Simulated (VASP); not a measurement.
# Ba3Si4 (P4_2/mnm) in VASP: single point with PBE

Aim: the single point of Ba3Si4 with PBE.

Everything below comes from runs of VASP 6.6.1. Logs are shortened: lines on timing, memory, paths and dates and some standing lists are left out, and cuts for length are marked.

### 1 Starting point

Symmetry: P4_2/mnm, No. 136, tetragonal system. The conventional cell has a = 8.606 Å, b = 8.606 Å, c = 11.967 Å, α = 90.00°, β = 90.00°, γ = 90.00°. Around Ba (site symmetry -4) lie 8 Si at 3.35 to 3.57 Å. Ba (site symmetry 2mm) is surrounded by 8 Si at 3.30 to 3.66 Å. Ba (site symmetry m2m) has 8 Si at 3.60 to 3.79 Å and 1 Ba at 3.99 Å as nearest neighbours. Si (site symmetry m) has 2 Si at 2.42 Å as nearest neighbours. Around Si (site symmetry m) lie 3 Si at 2.39 to 2.42 Å.

The cell comes from a database or a generator and needn't be the stable form of this composition.

### 2 Single point, PBE

INCAR reads:

```
PREC     = Accurate       # precision mode
ENCUT    = 520            # plane-wave cutoff, eV
EDIFF    = 1E-7           # SCF threshold, eV
ISMEAR   = 0              # smearing method
SIGMA    = 0.1            # smearing width, eV
LREAL    = Auto         
LASPH    = T              # aspherical terms in the spheres
NELM     = 100            # most SCF steps
ALGO     = Fast           # electronic algorithm
ISIF     = 2              # what is computed and relaxed
LWAVE    = F              # write WAVECAR
LCHARG   = F              # write CHGCAR
GGA      = PE             # functional
NBANDS   = 112            # bands
```

KPOINTS reads:

```
Automatic mesh
0
Gamma
  2 2 2
```

POSCAR reads:

```
Ba3Si4
1.0
    8.6064680000      0.0000000000      0.0000000000
    0.0000000000      8.6064680000      0.0000000000
    0.0000000000      0.0000000000     11.9668640000
Ba Si
12 16
Direct
    0.5000000000      0.0000000000      0.7500000000
    0.5000000000      0.0000000000      0.2500000000
    0.0000000000      0.5000000000      0.7500000000
    0.0000000000      0.5000000000      0.2500000000
    0.0000000000      0.0000000000      0.8301020000
    0.5000000000      0.5000000000      0.3301020000
    0.5000000000      0.5000000000      0.6698980000
    0.0000000000      0.0000000000      0.1698980000
    0.6640160000      0.6640160000      0.0000000000
    0.8359840000      0.1640160000      0.5000000000
    0.1640160000      0.8359840000      0.5000000000
    0.3359840000      0.3359840000      0.0000000000
    0.7992700000      0.7992700000      0.6441680000
    0.2007300000      0.2007300000      0.6441680000
    0.7992700000      0.7992700000      0.3558320000
    0.2992700000      0.7007300000      0.1441680000
    0.7007300000      0.2992700000      0.1441680000
    0.7007300000      0.2992700000      0.8558320000
    0.2992700000      0.7007300000      0.8558320000
    0.2007300000      0.2007300000      0.3558320000
    0.7013460000      0.1023130000      0.0000000000
    0.2986540000      0.8976870000      0.0000000000
    0.1023130000      0.7013460000      0.0000000000
    0.6023130000      0.7986540000      0.5000000000
    0.8976870000      0.2986540000      0.0000000000
    0.2013460000      0.3976870000      0.5000000000
    0.7986540000      0.6023130000      0.5000000000
    0.3976870000      0.2013460000      0.5000000000
```

Potentials or basis: VASP PAW PBE potentials, release 64 (Ba_sv, Si).

The run is started by

```bash
cat potpaw_PBE.64/Ba_sv/POTCAR potpaw_PBE.64/Si/POTCAR > POTCAR
mpirun -np 1 vasp_std > vasp.out
```

OUTCAR:

```text
PREC = Accurate
   ENCUT = 520
   EDIFF = 1E-7
   ISMEAR = 0
   LREAL = Auto
   LASPH = T
   NELM = 100
   ISIF = 2
   GGA = PE

 ion  position               nearest neighbor table
   1  0.500  0.000  0.750-  13 3.35  14 3.35  18 3.35  19 3.35  21 3.57  22 3.57  24 3.57  28 3.57
                             9 4.39  10 4.39  11 4.39  12 4.39   5 4.41   7 4.41   7 4.41   5 4.41
   2  0.500  0.000  0.250-  15 3.35  16 3.35  17 3.35  20 3.35  21 3.57  22 3.57  24 3.57  28 3.57
                             9 4.39  10 4.39  11 4.39  12 4.39   6 4.41   8 4.41   6 4.41   8 4.41
   3  0.000  0.500  0.750-  13 3.35  14 3.35  18 3.35  19 3.35  23 3.57  25 3.57  26 3.57  27 3.57
                             9 4.39  10 4.39  11 4.39  12 4.39   5 4.41   7 4.41   5 4.41   7 4.41
   4  0.000  0.500  0.250-  15 3.35  16 3.35  17 3.35  20 3.35  23 3.57  25 3.57  26 3.57  27 3.57
                             9 4.39  10 4.39  11 4.39  12 4.39   6 4.41   8 4.41   8 4.41   6 4.41
   5  0.000  0.000  0.830-  13 3.30  14 3.30  21 3.39  22 3.39  23 3.39  25 3.39  18 3.66  19 3.66
                             8 4.07   3 4.41   1 4.41   3 4.41   1 4.41  10 4.43  11 4.43   9 4.57
   6  0.500  0.500  0.330-  16 3.30  17 3.30  24 3.39  26 3.39  27 3.39  28 3.39  15 3.66  20 3.66
                             7 4.07   4 4.41   2 4.41   2 4.41   4 4.41   9 4.43  12 4.43  11 4.57
   7  0.500  0.500  0.670-  18 3.30  19 3.30  24 3.39  26 3.39  27 3.39  28 3.39  13 3.66  14 3.66
                             6 4.07   3 4.41   1 4.41   1 4.41   3 4.41   9 4.43  12 4.43  11 4.57
   8  0.000  0.000  0.170-  15 3.30  20 3.30  21 3.39  22 3.39  23 3.39  25 3.39  17 3.66  16 3.66
                             5 4.07   4 4.41   2 4.41   4 4.41   2 4.41  10 4.43  11 4.43   9 4.57
   9  0.664  0.664  0.000-  16 3.60  17 3.60  18 3.60  19 3.60  22 3.73  25 3.73  23 3.79  21 3.79
[... 25 lines left out ...]
  22  0.299  0.898  0.000-  23 2.39  19 2.42  16 2.42   8 3.39   5 3.39   2 3.57   1 3.57   9 3.73
                            12 3.79
  23  0.102  0.701  0.000-  22 2.39  19 2.42  16 2.42   8 3.39   5 3.39   4 3.57   3 3.57  12 3.73
                             9 3.79
  24  0.602  0.799  0.500-  27 2.39  15 2.42  13 2.42   7 3.39   6 3.39   2 3.57   1 3.57  10 3.73
                            11 3.79
  25  0.898  0.299  0.000-  21 2.39  18 2.42  17 2.42   8 3.39   5 3.39   4 3.57   3 3.57   9 3.73
                            12 3.79
  26  0.201  0.398  0.500-  28 2.39  20 2.42  14 2.42   7 3.39   6 3.39   4 3.57   3 3.57  10 3.73
                            11 3.79
  27  0.799  0.602  0.500-  24 2.39  15 2.42  13 2.42   7 3.39   6 3.39   4 3.57   3 3.57  11 3.73
                            10 3.79
  28  0.398  0.201  0.500-  26 2.39  20 2.42  14 2.42   7 3.39   6 3.39   2 3.57   1 3.57  11 3.73
                            10 3.79

  LATTYP: Found a simple tetragonal cell.
 ALAT       =     8.6064680000
 C/A-ratio  =     1.3904500662

  Lattice vectors:

 A1 = (   8.6064680000,   0.0000000000,   0.0000000000)
 A2 = (   0.0000000000,   8.6064680000,   0.0000000000)
 A3 = (   0.0000000000,   0.0000000000,  11.9668640000)

Analysis of symmetry for initial positions (statically):
=====================================================================
 Subroutine PRICEL returns:
 Original cell was already a primitive cell.

 Routine SETGRP: Setting up the symmetry group for a
 simple tetragonal supercell.

 Subroutine GETGRP returns: Found 16 space group operations
 (whereof  8 operations were pure point group operations)
 out of a pool of 16 trial point group operations.

The static configuration has the point symmetry D_2h.
 The point group associated with its full space group is D_4h.

Analysis of symmetry for dynamics (positions and initial velocities):
=====================================================================
 Subroutine PRICEL returns:
 Original cell was already a primitive cell.

 Routine SETGRP: Setting up the symmetry group for a
 simple tetragonal supercell.

 Subroutine GETGRP returns: Found 16 space group operations
 (whereof  8 operations were pure point group operations)
 out of a pool of 16 trial point group operations.

The dynamic configuration has the point symmetry D_2h.
 The point group associated with its full space group is D_4h.

 Subroutine INISYM returns: Found 16 space group operations
 (whereof  8 operations are pure point group operations),
 and found     1 'primitive' translations

----------------------------------------------------------------------------------------

                                     Primitive cell

  volume of cell :     886.4011
[... 76 lines left out ...]
 generate k-points for:    2    2    2

 Generating k-lattice:

  Cartesian coordinates                     Fractional coordinates (reciprocal lattice)
     0.058095841  0.000000000  0.000000000     0.500000000  0.000000000  0.000000000
     0.000000000  0.058095841  0.000000000     0.000000000  0.500000000  0.000000000
     0.000000000  0.000000000  0.041782041     0.000000000  0.000000000  0.500000000

  Length of vectors
     0.058095841  0.058095841  0.041782041

  Shift w.r.t. Gamma in fractional coordinates (k-lattice)
     0.000000000  0.000000000  0.000000000

 Subroutine IBZKPT returns following result:
 ===========================================

 Found      6 irreducible k-points:

 Following reciprocal coordinates:
            Coordinates               Weight
  0.000000  0.000000  0.000000      1.000000
  0.500000  0.000000  0.000000      2.000000
  0.500000  0.500000  0.000000      1.000000
  0.000000  0.000000  0.500000      1.000000
  0.500000  0.000000  0.500000      2.000000
  0.500000  0.500000  0.500000      1.000000
   k-points           NKPTS =      6   k-points in BZ     NKDIM =      6   number of bands    NBANDS=    112
   number of dos      NEDOS =    301   number of ions     NIONS =     28
   total plane-waves  NPLWV = 368640
   dimension x,y,z NGX =    64 NGY =   64 NGZ =   90
   dimension x,y,z NGXF=   128 NGYF=  128 NGZF=  180
   ions per type =              12  16
   NGX,Y,Z   is equivalent  to a cutoff of  12.36, 12.36, 12.50 a.u.
   NGXF,Y,Z  is equivalent  to a cutoff of  24.72, 24.72, 25.01 a.u.
 SYSTEM =  unknown system
   PREC   = accura    normal or accurate (medium, high low for compatibility)
   ISTART =      0    job   : 0-new  1-cont  2-samecut
   ICHARG =      2    charge: 1-file 2-atom 10-const
   ISPIN  =      1    spin polarized calculation?
   LNONCOLLINEAR =      F non collinear calculations
   LSORBIT =      F    spin-orbit coupling
   LASPH  =      T    aspherical Exc in radial PAW
   ENCUT  =  520.0 eV  38.22 Ry    6.18 a.u.  16.00 16.00 22.25*2*pi/ulx,y,z
   NELM   =    100;   NELMIN=  2; NELMDL= -5     # of ELM steps
   EDIFF  = 0.1E-06   stopping-criterion for ELM
   LREAL  =      T    real-space projection
   EDIFFG = 0.1E-05   stopping-criterion for IOM
   NSW    =      0    number of steps for IOM
   IBRION =     -1    ionic relax: 0-MD 1-quasi-New 2-CG
   NFREE  =      0    steps in history (QN), initial steepest desc. (CG)
   ISIF   =      2    stress and relaxation
   ISYM   =      2    0-nonsym 1-usesym 2-fastsym
   POTIM  = 0.5000    time-step for ionic-motion
   TEBEG  =    0.0;   TEEND  =   0.0 temperature during run
   PSTRESS=    0.0 pullay stress
   NELECT =     184.0000    total number of electrons
   NUPDOWN=      -1.0000    fix difference up-down
   EMIN   =  10.00;   EMAX   =-10.00  energy-range for DOS
   EFERMI =   0.00;   METHOD = LEGACY
   ISMEAR =     0;   SIGMA  =   0.10  broadening in eV -4-tet -1-fermi 0-gaus
   EFERMI_NEDOS =   21; number of points for ismear=-14 and -15
   IALGO  =     68    algorithm
   IMIX   =      4    mixing-type and parameters
     AMIX     =   0.40;   BMIX     =  1.00
     AMIX_MAG =   1.60;   BMIX_MAG =  1.00
  volume/ion in A,a.u.               =      31.66       213.63
  Fermi-wavevector in a.u.,A,eV,Ry     =   0.969328  1.831764 12.783986  0.939596
  Thomas-Fermi vector in A             =   2.099371
   LORBIT       =      0    0 simple, 1 ext, 2 COOP (PROOUT), +10 PAW based schemes
   GGA     = PE    functional components
   LHFCALC =     F    Hartree Fock is set to
   AEXX    =    0.0000 exact exchange contribution
   IVDW    =     0    specifies the selected vdW correction
   LEPSILON=     F    determine dielectric tensor
   LRPA    =     F    only Hartree local field effects (RPA)
 non-spin polarized calculation
 RMM-DIIS sequential band-by-band and
 Gauss-broadening in eV      SIGMA  =   0.10
  energy-cutoff  :      520.00
  volume of cell :      886.40
 maximum number of plane-waves:     23940
   NGX = 33   NGY = 33   NGZ = 45

 number of electron     183.9999993 magnetization

 Free energy of the ion-electron system (eV)
  ---------------------------------------------------
  ext. energy  EPLUGINS =         0.00000000
  ---------------------------------------------------
  free energy    TOTEN  =      -120.99166484 eV

  energy without entropy =     -120.96399066  energy(sigma->0) =     -120.97782775

 E-fermi :   3.6867     XC(G=0):  -8.7589

 val. band max:        3.6398971991   @ k =   0.0000   0.0000   0.0000
 cond. band min:       3.8228915900   @ k =   0.0000   0.0000   0.0000
 fundamental gap:      0.1829943909
 Fermi energy:         3.6866700224

 k-point     1 :       0.0000    0.0000    0.0000
  band No.  band energies     occupation
      1     -24.6497      2.00000
      2     -24.6479      2.00000
      3     -24.6219      2.00000
      4     -24.6219      2.00000
      5     -24.4459      2.00000
      6     -24.4449      2.00000
[... 631 lines left out ...]
    103       5.1722      0.00000
    104       5.1722      0.00000
 [bands above 104 left out]

------------------------ aborting loop because EDIFF is reached ----------------------------------------

  FORCE on cell =-STRESS in cart. coord.  units (eV):
  Direction    XX          YY          ZZ          XY          YZ          ZX
  --------------------------------------------------------------------------------------
  -------------------------------------------------------------------------------------
  Total        0.5947699      0.5947699     -0.3366836      0.0000000      0.0000000      0.0000000
  in kB        1.0750516      1.0750516     -0.6085585      0.0000000      0.0000000      0.0000000
  external PRESSURE =       0.5138482 kB  Pullay stress =       0.0000000 kB

 VOLUME and BASIS-vectors are now :
 -----------------------------------------------------------------------------
  energy-cutoff  :      520.00
  volume of cell :      886.40
      direct lattice vectors                 reciprocal lattice vectors
     8.606468000  0.000000000  0.000000000     0.116191683  0.000000000  0.000000000
     0.000000000  8.606468000  0.000000000     0.000000000  0.116191683  0.000000000
     0.000000000  0.000000000 11.966864000     0.000000000  0.000000000  0.083564082

 POSITION                                       TOTAL-FORCE (eV/Angst)
 -----------------------------------------------------------------------------------
      4.30323      0.00000      8.97515         0.000000      0.000000     -0.000000
      4.30323      0.00000      2.99172         0.000000      0.000000     -0.000000
      0.00000      4.30323      8.97515         0.000000      0.000000     -0.000000
      0.00000      4.30323      2.99172         0.000000      0.000000     -0.000000
      0.00000      0.00000      9.93372         0.000000      0.000000      0.049368
      4.30323      4.30323      3.95029         0.000000      0.000000      0.049368
[... 20 lines left out ...]
      6.87359      5.18379      5.98343         0.121325     -0.299490     -0.000000
      3.42268      1.73288      5.98343         0.299490     -0.121325     -0.000000
 -----------------------------------------------------------------------------------
    total drift:                                0.000000      0.000000     -0.000000

  FREE ENERGIE OF THE ION-ELECTRON SYSTEM (eV)
  ---------------------------------------------------
  free  energy   TOTEN  =      -120.9916648410 eV

  energy  without entropy=     -120.9639906643  energy(sigma->0) =     -120.97782775
```

Run time: 19 min. Hardware: 1 thread of AMD EPYC 9R45 (Zen 5), shared host; peak memory 0.91 GiB.

What came out:

```
Free energy            : -120.9917 eV
Pressure               : 0.1 GPa
Largest force          : 0.323 eV/Å
Band gap on the k mesh : none (metal or under the smearing width)
```

Forces on the atoms (eV/Å):
```
Ba   0.000  0.000  0.000
Ba   0.000  0.000  0.000
Ba   0.000  0.000  0.000
Ba   0.000  0.000  0.000
Ba   0.000  0.000  0.049
Ba   0.000  0.000  0.049
Ba   0.000  0.000 -0.049
Ba   0.000  0.000 -0.049
Ba  -0.012 -0.012  0.000
Ba   0.012 -0.012  0.000
Ba  -0.012  0.012  0.000
Ba   0.012  0.012  0.000
Si   0.092  0.092  0.120
Si  -0.092 -0.092  0.120
Si   0.092  0.092 -0.120
Si   0.092 -0.092  0.120
Si  -0.092  0.092  0.120
Si  -0.092  0.092 -0.120
Si   0.092 -0.092 -0.120
Si  -0.092 -0.092 -0.120
Si  -0.121 -0.299  0.000
Si   0.121  0.299  0.000
Si  -0.299 -0.121  0.000
Si  -0.299  0.121  0.000
Si   0.299  0.121  0.000
Si  -0.121  0.299  0.000
Si   0.121 -0.299  0.000
Si   0.299 -0.121  0.000
```

Stress tensor (GPa, compression positive):
```
 0.11  0.00  0.00
 0.00  0.11  0.00
 0.00  0.00 -0.06
```

Levels at points of the mesh, in eV from the Fermi level:
| k point | band 88 | band 89 | band 90 | band 91 | band 92 | band 93 | band 94 | band 95 | band 96 | band 97 |
| --- | --- | --- | --- | --- | --- | --- | --- | --- | --- | --- |
| (0.00, 0.00, 0.00) | -0.69 | -0.26 | -0.26 | -0.06 | -0.06 | -0.05 | 0.14 | 0.35 | 0.81 | 1.08 |
| (0.50, 0.00, 0.00) | -0.51 | -0.39 | -0.39 | -0.37 | -0.37 | 0.55 | 0.55 | 0.61 | 0.61 | 0.99 |
| (0.50, 0.50, 0.00) | -0.60 | -0.45 | -0.45 | -0.42 | -0.42 | 0.30 | 0.30 | 0.57 | 0.57 | 0.78 |
| (0.00, 0.00, 0.50) | -0.64 | -0.24 | -0.24 | -0.07 | -0.07 | 0.20 | 0.20 | 0.86 | 0.86 | 0.89 |
| (0.50, 0.00, 0.50) | -0.61 | -0.43 | -0.43 | -0.23 | -0.23 | 0.71 | 0.71 | 0.73 | 0.73 | 1.02 |
| (0.50, 0.50, 0.50) | -0.73 | -0.40 | -0.40 | -0.15 | -0.15 | 0.28 | 0.28 | 0.56 | 0.56 | 0.71 |

Caveat: the k mesh is coarse (spacing up to 0.37 Å⁻¹), so the values aren't converged. Spin-orbit coupling is left out, which matters for the levels of Ba.
